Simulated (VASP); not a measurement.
# Al2Cu (Khatyrkite): energy above the lowest point against volume scale, fitted and tested on a withheld row

System: Al2Cu (Khatyrkite), 4 Al and 2 Cu in the cell, space group I4/mcm. From the study “Al2Cu (Khatyrkite) with PBE: from relaxation to properties”.

Method: PBE; plane waves and PAW (Al, Cu) (VASP 6.6.1). Settings shared by all rows: PAW datasets (Al, Cu), PAW release PBE 64, 6×6×6 k-mesh, ENCUT 400 eV, ISMEAR 1, SIGMA 0.2 eV. The k-sampling is coarse for a metal, so the Fermi level, pressures and the shape of the cell carry errors. No search among competing phases was made, and a listed structure need not be the one stable at ambient conditions. All values are for a static lattice at zero temperature.

Results; the value marked ? is withheld:

| volume scale | energy above the lowest point (meV/atom) |
| --- | --- |
| 0.94 | 20.35 |
| 0.96 | 9.05 |
| 0.98 | ? |
| 1 | 0.00 |
| 1.02 | 1.31 |
| 1.04 | 5.98 |
| 1.06 | 13.63 |

**Question.** What energy above the lowest point should the row at volume scale = 0.98 hold? Fit a suitable law to the other rows.

**Law.** Energy against volume follows the Birch–Murnaghan form, which is a polynomial in the Eulerian strain: third order, a cubic in t = (V/1)^(−2/3) − 1. In symbols, E = c0 + c1 t + c2 t² + c3 t³, with energy above the lowest point in meV/atom.

**Fit.** Least squares on 6 rows gives c0 = 4.5890e-4, c1 = 36.6763, c2 = 10471.9 and c3 = 3131.93.

| volume scale | t | computed | fit | computed − fit |
| --- | --- | --- | --- | --- |
| 0.94 | 0.042113 | 20.35 | 20.351 | -0.001 |
| 0.96 | 0.027588 | 9.05 | 9.048 | 0.002 |
| 1 | 0 | 0.00 | 0.000 | 0.000 |
| 1.02 | -0.013115 | 1.31 | 1.314 | -0.004 |
| 1.04 | -0.025808 | 5.98 | 5.975 | 0.005 |
| 1.06 | -0.038101 | 13.63 | 13.632 | -0.002 |

The slope vanishes at t = -0.001753, so the minimum lies at V = 1 × (1 + t)^(−3/2) = 1.003.

Shape and fractional positions are held, so this modulus can lie above that of a cell free to relax.

**Prediction.** At volume scale = 0.98, t = 0.01356, so the law predicts 2.431 meV/atom. The computed value is 2.41 meV/atom, 0.021 below the prediction. The row lies between fitted rows, so this is an interpolation. The miss is 7.7 times the rms residual of the fit, 0.003.

Wall times in the study that this comes from, which may hold more runs than are used here (VASP, SCF, PBE, Al2Cu, 6 atoms, k-mesh 6×6×6, cutoff 400 eV): 6 runs, 6.2 to 9 s each, on 4 MPI ranks of Intel Xeon 6975P-C (Granite Rapids), shared host.

[Hosts, paths, dates, database ids (printed as entryN), source tags and the programs' standing remarks are cut or masked in the printed files.]

[A measured line is paired with the nearest computed mode of its activity, which favours agreement.]

[In band tables of VASP the shares of atoms and orbitals are scaled to a sum of 1 inside the atoms' spheres.]
